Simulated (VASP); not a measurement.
# GdRh2 (Fd-3m) in VASP: notebook

The runs below take GdRh2 through single point, with PBEsol+D3(BJ).

All numbers are computed with VASP 6.6.1; they aren't measurements. Logs are shortened: lines on timing, memory, paths and dates and some standing lists are left out, and cuts for length are marked.

### 1 The cell of the first run

It takes space group Fd-3m (No. 227, cubic). The conventional cell has a = 7.531 Å, b = 7.531 Å, c = 7.531 Å, α = 90.00°, β = 90.00°, γ = 90.00°. Within 4.1 Å of Gd (site symmetry -43m) lie 12 Rh at 3.12 Å and 4 Gd at 3.26 Å. Rh (site symmetry -3m) has 6 Rh at 2.66 Å and 6 Gd at 3.12 Å within 3.5 Å.

### 2 Single point, PBEsol+D3(BJ), collinear spin, ferromagnetic start

INCAR reads:

```
SYSTEM = GdRh2
PREC = Accurate
ENCUT = 520
EDIFF = 1E-7
ISMEAR = -1
SIGMA = 0.1
LREAL = .FALSE.
LASPH = .TRUE.
NELM = 150
ALGO = Normal
ISIF = 2
LWAVE = .FALSE.
LCHARG = .TRUE.
ISPIN = 2
MAGMOM = 7 7 0 0 0 0
LORBIT = 11
LMAXMIX = 6
GGA = PS
IVDW = 12
LELF = .TRUE.
LVHAR = .TRUE.
NBANDS = 61
```

KPOINTS reads:

```
Automatic mesh
0
G
  5 5 5
  0 0 0
```

POSCAR reads:

```
GdRh2
1.0
    5.3254610000      0.0000000000      0.0000000000
    2.6627305000      4.6119845129      0.0000000000
    2.6627305000      1.5373281710      4.3482206984
Gd Rh
2 4
Direct
    0.7500000000      0.7500000000      0.7500000000
    0.5000000000      0.5000000000      0.5000000000
    0.1250000000      0.1250000000      0.6250000000
    0.1250000000      0.6250000000      0.1250000000
    0.1250000000      0.1250000000      0.1250000000
    0.6250000000      0.1250000000      0.1250000000
```

Potentials or basis: VASP PAW PBE potentials, release 64 (Gd, Rh_pv).

Started as:

```
$ cat potpaw_PBE.64/Gd/POTCAR potpaw_PBE.64/Rh_pv/POTCAR > POTCAR
$ mpirun -np 1 vasp_std > vasp.out
```

OUTCAR:

```text
SYSTEM = GdRh2
   PREC = Accurate
   ENCUT = 520
   EDIFF = 1E-7
   ISMEAR = -1
   LREAL = .FALSE.
   LASPH = .TRUE.
   NELM = 150
   ISIF = 2
   ISPIN = 2
   LORBIT = 11
   GGA = PS
   IVDW = 12
 IVDW          = 12

 ion  position               nearest neighbor table
   1  0.750  0.750  0.750-   3 3.12   3 3.12   4 3.12   4 3.12   5 3.12   6 3.12   5 3.12   6 3.12
                             3 3.12   6 3.12   5 3.12   4 3.12   2 3.26   2 3.26   2 3.26   2 3.26
   2  0.500  0.500  0.500-   3 3.12   3 3.12   4 3.12   4 3.12   5 3.12   6 3.12   5 3.12   6 3.12
                             3 3.12   5 3.12   6 3.12   4 3.12   1 3.26   1 3.26   1 3.26   1 3.26
   3  0.125  0.125  0.625-   4 2.66   4 2.66   5 2.66   6 2.66   5 2.66   6 2.66   1 3.12   1 3.12
                             2 3.12   2 3.12   2 3.12   1 3.12
   4  0.125  0.625  0.125-   3 2.66   3 2.66   5 2.66   5 2.66   6 2.66   6 2.66   1 3.12   1 3.12
                             2 3.12   2 3.12   1 3.12   2 3.12
   5  0.125  0.125  0.125-   6 2.66   6 2.66   4 2.66   4 2.66   3 2.66   3 2.66   1 3.12   2 3.12
                             1 3.12   2 3.12   2 3.12   1 3.12
   6  0.625  0.125  0.125-   5 2.66   5 2.66   4 2.66   4 2.66   3 2.66   3 2.66   1 3.12   2 3.12
                             1 3.12   2 3.12   1 3.12   2 3.12

  LATTYP: Found a face centered cubic cell.
 ALAT       =     7.5313391721

  Lattice vectors:

 A1 = (   5.3254610000,   0.0000000000,   0.0000000000)
 A2 = (   2.6627305000,   4.6119845129,   0.0000000000)
 A3 = (   2.6627305000,   1.5373281710,   4.3482206984)

Analysis of symmetry for initial positions (statically):
=====================================================================
 Subroutine PRICEL returns:
 Original cell was already a primitive cell.

 Routine SETGRP: Setting up the symmetry group for a
 face centered cubic supercell.

 Subroutine GETGRP returns: Found 48 space group operations
 (whereof 24 operations were pure point group operations)
 out of a pool of 48 trial point group operations.

The static configuration has the point symmetry T_d .
 The point group associated with its full space group is O_h .

Analysis of symmetry for dynamics (positions and initial velocities):
=====================================================================
 Subroutine PRICEL returns:
 Original cell was already a primitive cell.

 Routine SETGRP: Setting up the symmetry group for a
 face centered cubic supercell.

 Subroutine GETGRP returns: Found 48 space group operations
 (whereof 24 operations were pure point group operations)
 out of a pool of 48 trial point group operations.

The dynamic configuration has the point symmetry T_d .
 The point group associated with its full space group is O_h .

Analysis of structural, dynamic, and magnetic symmetry:
=====================================================================
 Subroutine PRICEL returns:
 Original cell was already a primitive cell.

 Routine SETGRP: Setting up the symmetry group for a
 face centered cubic supercell.

 Subroutine GETGRP returns: Found 48 space group operations
 (whereof 24 operations were pure point group operations)
 out of a pool of 48 trial point group operations.

The overall configuration has the point symmetry T_d .
 The point group associated with its full space group is O_h .

 Subroutine INISYM returns: Found 48 space group operations
 (whereof 24 operations are pure point group operations),
 and found     1 'primitive' translations

----------------------------------------------------------------------------------------

                                     Primitive cell

  volume of cell :     106.7964

  direct lattice vectors                    reciprocal lattice vectors
     5.325461000  0.000000000  0.000000000     0.187777171 -0.108413200 -0.076659709
     2.662730500  4.611984513  0.000000000     0.000000000  0.216826400 -0.076659709
     2.662730500  1.537328171  4.348220698     0.000000000  0.000000000  0.229979127

  length of vectors
     5.325461000  5.325461000  5.325461000     0.229979127  0.229979127  0.229979127

  position of ions in fractional coordinates (direct lattice)
     0.750000000  0.750000000  0.750000000
     0.500000000  0.500000000  0.500000000
     0.125000000  0.125000000  0.625000000
     0.125000000  0.625000000  0.125000000
     0.125000000  0.125000000  0.125000000
     0.625000000  0.125000000  0.125000000

  ion indices of the primitive-cell ions
   primitive index   ion index
                 1           1
                 2           2
                 3           3
                 4           4
                 5           5
                 6           6

----------------------------------------------------------------------------------------

 KPOINTS: Automatic mesh

Automatic generation of k-mesh.
 Grid dimensions read from file:
 generate k-points for:    5    5    5

 Generating k-lattice:

  Cartesian coordinates                     Fractional coordinates (reciprocal lattice)
     0.037555434 -0.021682640 -0.015331942     0.200000000 -0.000000000 -0.000000000
     0.000000000  0.043365280 -0.015331942     0.000000000  0.200000000  0.000000000
     0.000000000  0.000000000  0.045995825     0.000000000  0.000000000  0.200000000

  Length of vectors
     0.045995825  0.045995825  0.045995825

  Shift w.r.t. Gamma in fractional coordinates (k-lattice)
     0.000000000  0.000000000  0.000000000

 Subroutine IBZKPT returns following result:
 ===========================================

 Found     10 irreducible k-points:

 Following reciprocal coordinates:
            Coordinates               Weight
  0.000000  0.000000  0.000000      1.000000
  0.200000  0.000000  0.000000      8.000000
  0.400000 -0.000000  0.000000      8.000000
  0.200000  0.200000  0.000000      6.000000
  0.400000  0.200000 -0.000000     24.000000
 -0.400000  0.200000 -0.000000     24.000000
 -0.200000  0.200000 -0.000000     12.000000
  0.400000  0.400000  0.000000      6.000000
 -0.400000  0.400000 -0.000000     12.000000
 -0.400000  0.400000  0.200000     24.000000
   k-points           NKPTS =     10   k-points in BZ     NKDIM =     10   number of bands    NBANDS=     61
   number of dos      NEDOS =    301   number of ions     NIONS =      6
   total plane-waves  NPLWV =  64000
   dimension x,y,z NGX =    40 NGY =   40 NGZ =   40
   dimension x,y,z NGXF=    80 NGYF=   80 NGZF=   80
   ions per type =               2   4
   NGX,Y,Z   is equivalent  to a cutoff of  12.49, 12.49, 12.49 a.u.
   NGXF,Y,Z  is equivalent  to a cutoff of  24.97, 24.97, 24.97 a.u.
 SYSTEM =  GdRh2
   PREC   = accura    normal or accurate (medium, high low for compatibility)
   ISTART =      0    job   : 0-new  1-cont  2-samecut
   ICHARG =      2    charge: 1-file 2-atom 10-const
   ISPIN  =      2    spin polarized calculation?
   LNONCOLLINEAR =      F non collinear calculations
   LSORBIT =      F    spin-orbit coupling
   LASPH  =      T    aspherical Exc in radial PAW
   ENCUT  =  520.0 eV  38.22 Ry    6.18 a.u.   9.90  9.90  9.90*2*pi/ulx,y,z
   NELM   =    150;   NELMIN=  2; NELMDL= -5     # of ELM steps
   EDIFF  = 0.1E-06   stopping-criterion for ELM
   LREAL  =      F    real-space projection
   EDIFFG = 0.1E-05   stopping-criterion for IOM
   NSW    =      0    number of steps for IOM
   IBRION =     -1    ionic relax: 0-MD 1-quasi-New 2-CG
   NFREE  =      0    steps in history (QN), initial steepest desc. (CG)
   ISIF   =      2    stress and relaxation
   ISYM   =      2    0-nonsym 1-usesym 2-fastsym
   POTIM  = 0.5000    time-step for ionic-motion
   TEBEG  =    0.0;   TEEND  =   0.0 temperature during run
   PSTRESS=    0.0 pullay stress
   NELECT =      96.0000    total number of electrons
   NUPDOWN=      -1.0000    fix difference up-down
   EMIN   =  10.00;   EMAX   =-10.00  energy-range for DOS
   EFERMI =   0.00;   METHOD = LEGACY
   ISMEAR =    -1;   SIGMA  =   0.10  broadening in eV -4-tet -1-fermi 0-gaus
   EFERMI_NEDOS =   21; number of points for ismear=-14 and -15
   IALGO  =     38    algorithm
   IMIX   =      4    mixing-type and parameters
     AMIX     =   0.40;   BMIX     =  1.00
     AMIX_MAG =   1.60;   BMIX_MAG =  1.00
  volume/ion in A,a.u.               =      17.80       120.12
  Fermi-wavevector in a.u.,A,eV,Ry     =   1.579961  2.985693 33.963907  2.496277
  Thomas-Fermi vector in A             =   2.680261
   LORBIT       =     11    0 simple, 1 ext, 2 COOP (PROOUT), +10 PAW based schemes
   GGA     = PS    functional components
   LHFCALC =     F    Hartree Fock is set to
   AEXX    =    0.0000 exact exchange contribution
   IVDW    =    12    specifies the selected vdW correction
   LEPSILON=     F    determine dielectric tensor
   LRPA    =     F    only Hartree local field effects (RPA)
 spin polarized calculation
  energy-cutoff  :      520.00
  volume of cell :      106.80
 maximum number of plane-waves:      2891
   NGX = 19   NGY = 19   NGZ = 19

 number of electron      96.0000027 magnetization      14.0252801

 Free energy of the ion-electron system (eV)
  ---------------------------------------------------
  ext. energy  EPLUGINS =         0.00000000
  ---------------------------------------------------
  free energy    TOTEN  =       -60.89218745 eV

  energy without entropy =      -60.74363480  energy(sigma->0) =      -60.81791112

 E-fermi :   7.7660     XC(G=0): -12.8080

 val. band max:        7.7591787702   @ k =   0.2000   0.2000   0.0000
 cond. band min:       7.7885978588   @ k =   0.2000   0.0000   0.0000
 fundamental gap:      0.0294190885
 Fermi energy:         7.7660255800

 spin component 1

 k-point     1 :       0.0000    0.0000    0.0000
  band No.  band energies     occupation
      1     -38.8144      1.00000
      2     -38.4254      1.00000
      3     -38.4254      1.00000
      4     -38.4254      1.00000
      5     -38.2887      1.00000
      6     -38.2887      1.00000
[... 52 lines left out ...]
     59       9.1643      0.00000
     60       9.1643      0.00000

 k-point     2 :       0.2000    0.0000    0.0000
  band No.  band energies     occupation
      1     -38.7748      1.00000
      2     -38.4187      1.00000
      3     -38.4083      1.00000
      4     -38.4083      1.00000
      5     -38.2782      1.00000
      6     -38.2782      1.00000
[... 500 lines left out ...]
      3     -38.3314      1.00000
      4     -38.3177      1.00000
      5     -38.2670      1.00000
      6     -38.2478      1.00000
[... 52 lines left out ...]
     59       9.6430      0.00000
     60       9.7925      0.00000
 Fermi energy:         7.7660255800

 spin component 2

 k-point     1 :       0.0000    0.0000    0.0000
  band No.  band energies     occupation
      1     -38.8526      1.00000
      2     -38.4666      1.00000
      3     -38.4666      1.00000
      4     -38.4666      1.00000
      5     -38.3317      1.00000
      6     -38.3317      1.00000
[... 52 lines left out ...]
     59       9.1269      0.00000
     60       9.1269      0.00000

 k-point     2 :       0.2000    0.0000    0.0000
  band No.  band energies     occupation
      1     -38.8130      1.00000
      2     -38.4587      1.00000
      3     -38.4494      1.00000
      4     -38.4494      1.00000
      5     -38.3211      1.00000
      6     -38.3211      1.00000
[... 500 lines left out ...]
      3     -38.3713      1.00000
      4     -38.3581      1.00000
      5     -38.3056      1.00000
      6     -38.2901      1.00000
[... 52 lines left out ...]
     59      10.4180      0.00000
     60      10.4878      0.00000
 [bands above 60 left out]

------------------------ aborting loop because EDIFF is reached ----------------------------------------

 Edisp (eV)   -3.64432

 E8    (eV) :    -2.5718

  FORCE on cell =-STRESS in cart. coord.  units (eV):
  Direction    XX          YY          ZZ          XY          YZ          ZX
  --------------------------------------------------------------------------------------
  -------------------------------------------------------------------------------------
  Total      -6.57295    -6.57295    -6.57295     0.00000    -0.00000     0.00000
  in kB     -98.60849   -98.60849   -98.60849     0.00000    -0.00000     0.00000
  external pressure =      -98.61 kB  Pullay stress =        0.00 kB

 VOLUME and BASIS-vectors are now :
 -----------------------------------------------------------------------------
  energy-cutoff  :      520.00
  volume of cell :      106.80
      direct lattice vectors                 reciprocal lattice vectors
     5.325461000  0.000000000  0.000000000     0.187777171 -0.108413200 -0.076659709
     2.662730500  4.611984513  0.000000000     0.000000000  0.216826400 -0.076659709
     2.662730500  1.537328171  4.348220698     0.000000000  0.000000000  0.229979127

 POSITION                                       TOTAL-FORCE (eV/Angst)
 -----------------------------------------------------------------------------------
      7.98819      4.61198      3.26117         0.000000      0.000000      0.000000
      5.32546      3.07466      2.17411        -0.000000     -0.000000     -0.000000
      2.66273      1.53733      2.71764         0.000000     -0.000000      0.000000
      2.66273      3.07466      0.54353         0.000000     -0.000000      0.000000
      1.33137      0.76866      0.54353         0.000000     -0.000000      0.000000
      3.99410      0.76866      0.54353         0.000000     -0.000000      0.000000
 -----------------------------------------------------------------------------------
    total drift:                                0.000000      0.000000     -0.000000

  FREE ENERGIE OF THE ION-ELECTRON SYSTEM (eV)
  ---------------------------------------------------
  free  energy   TOTEN  =       -64.5365091915 eV

  energy  without entropy=      -64.3879565432  energy(sigma->0) =      -64.46223287

 total charge

# of ion       s       p       d       f       tot
--------------------------------------------------
    1        2.051   5.588   0.569   7.015  15.224
    2        2.051   5.588   0.569   7.015  15.224
    3        0.441   6.238   7.149   0.000  13.828
    4        0.441   6.238   7.149   0.000  13.828
    5        0.441   6.238   7.149   0.000  13.828
    6        0.441   6.238   7.149   0.000  13.828
--------------------------------------------------
tot          5.865  36.128  29.735  14.031  85.760

 magnetization (x)

# of ion       s       p       d       f       tot
--------------------------------------------------
    1        0.004  -0.062   0.091   6.781   6.813
    2        0.004  -0.062   0.091   6.781   6.813
    3       -0.005   0.007  -0.056   0.000  -0.054
    4       -0.005   0.007  -0.056   0.000  -0.054
    5       -0.005   0.007  -0.056   0.000  -0.054
    6       -0.005   0.007  -0.056   0.000  -0.054
--------------------------------------------------
tot         -0.013  -0.098  -0.041  13.562  13.410
```

It took 6 min on 1 thread of Intel Xeon Platinum 8375C at 2.90GHz (Ice Lake), shared host; peak memory 0.36 GiB.

What came out:

```yaml
Free_energy: -64.5365 eV
Pressure: -9.9 GPa
Band_gap_on_the_k_mesh: zero (filled and empty bands overlap)
Net_moment: 14.03 μB per cell
Site_moments: Gd +6.81; Rh -0.05 μB
Valence_electrons_inside_the_program's_atomic_spheres: Gd 15.22; Rh 13.83
Dispersion_energy_per_atom: -0.607 eV
```

Caveat: the PAW data sets were made with another functional, which shifts forces and pressure a little; spin-orbit coupling is left out, which moves the levels of the heavy elements; without U or exact exchange the f levels are misplaced, which can shift volumes; pairwise dispersion overbinds metals, which lowers pressure and volume.

### 3 Single point, PBEsol+D3(BJ), collinear spin, ferromagnetic start

INCAR reads:

```
ALGO = Normal ; EDIFF = 1E-6
ENCUT = 520 ; GGA = PS
ISIF = 2 ; ISMEAR = -1
ISPIN = 2 ; IVDW = 12
LASPH = True ; LCHARG = False
LMAXMIX = 6 ; LORBIT = 11
LREAL = False ; LWAVE = False
MAGMOM = 7 7 0 0 0 0 ; NBANDS = 61
NELM = 150 ; PREC = Accurate
SIGMA = 0.1
```

KPOINTS reads:

```
k-points
0
Gamma
  5 5 5
```

POSCAR is that of step 2.

Potentials or basis: VASP PAW PBE potentials, release 64 (Gd, Rh_pv).

Started as:

```
$ cat potpaw_PBE.64/Gd/POTCAR potpaw_PBE.64/Rh_pv/POTCAR > POTCAR
$ mpirun -np 1 vasp_std > vasp.out
```

Wall time 5.4 min (1 thread of Intel Xeon Platinum 8375C at 2.90GHz (Ice Lake), shared host); peak memory 0.37 GiB.

Results (log left out):

- Free energy: -64.5365 eV
- Pressure: -9.9 GPa
- Band gap on the k mesh: zero (filled and empty bands overlap)
- Net moment: 14.03 μB per cell
- Site moments: Gd +6.81; Rh -0.05 μB
- Valence electrons inside the program's atomic spheres: Gd 15.22; Rh 13.83
- Dispersion energy per atom: -0.607 eV

Levels at points of the mesh, in eV from the Fermi level:
Spin up:
```csv
k point,band 51,band 52,band 53,band 54,band 55,band 56,band 57,band 58,band 59,band 60
"(0.00, 0.00, 0.00)",-0.71,-0.70,-0.70,-0.70,0.46,0.46,0.46,1.40,1.40,1.40
```
Spin down:
| k point | band 39 | band 40 | band 41 | band 42 | band 43 | band 44 |
| --- | --- | --- | --- | --- | --- | --- |
| (0.00, 0.00, 0.00) | -0.22 | -0.22 | 0.82 | 0.82 | 0.82 | 0.86 |

Caveat: the PAW data sets were made with another functional, which shifts forces and pressure a little; spin-orbit coupling is left out, which moves the levels of the heavy elements; without U or exact exchange the f levels are misplaced, which can shift volumes; pairwise dispersion overbinds metals, which lowers pressure and volume. The state reached can hang on the start; a lower one may exist.
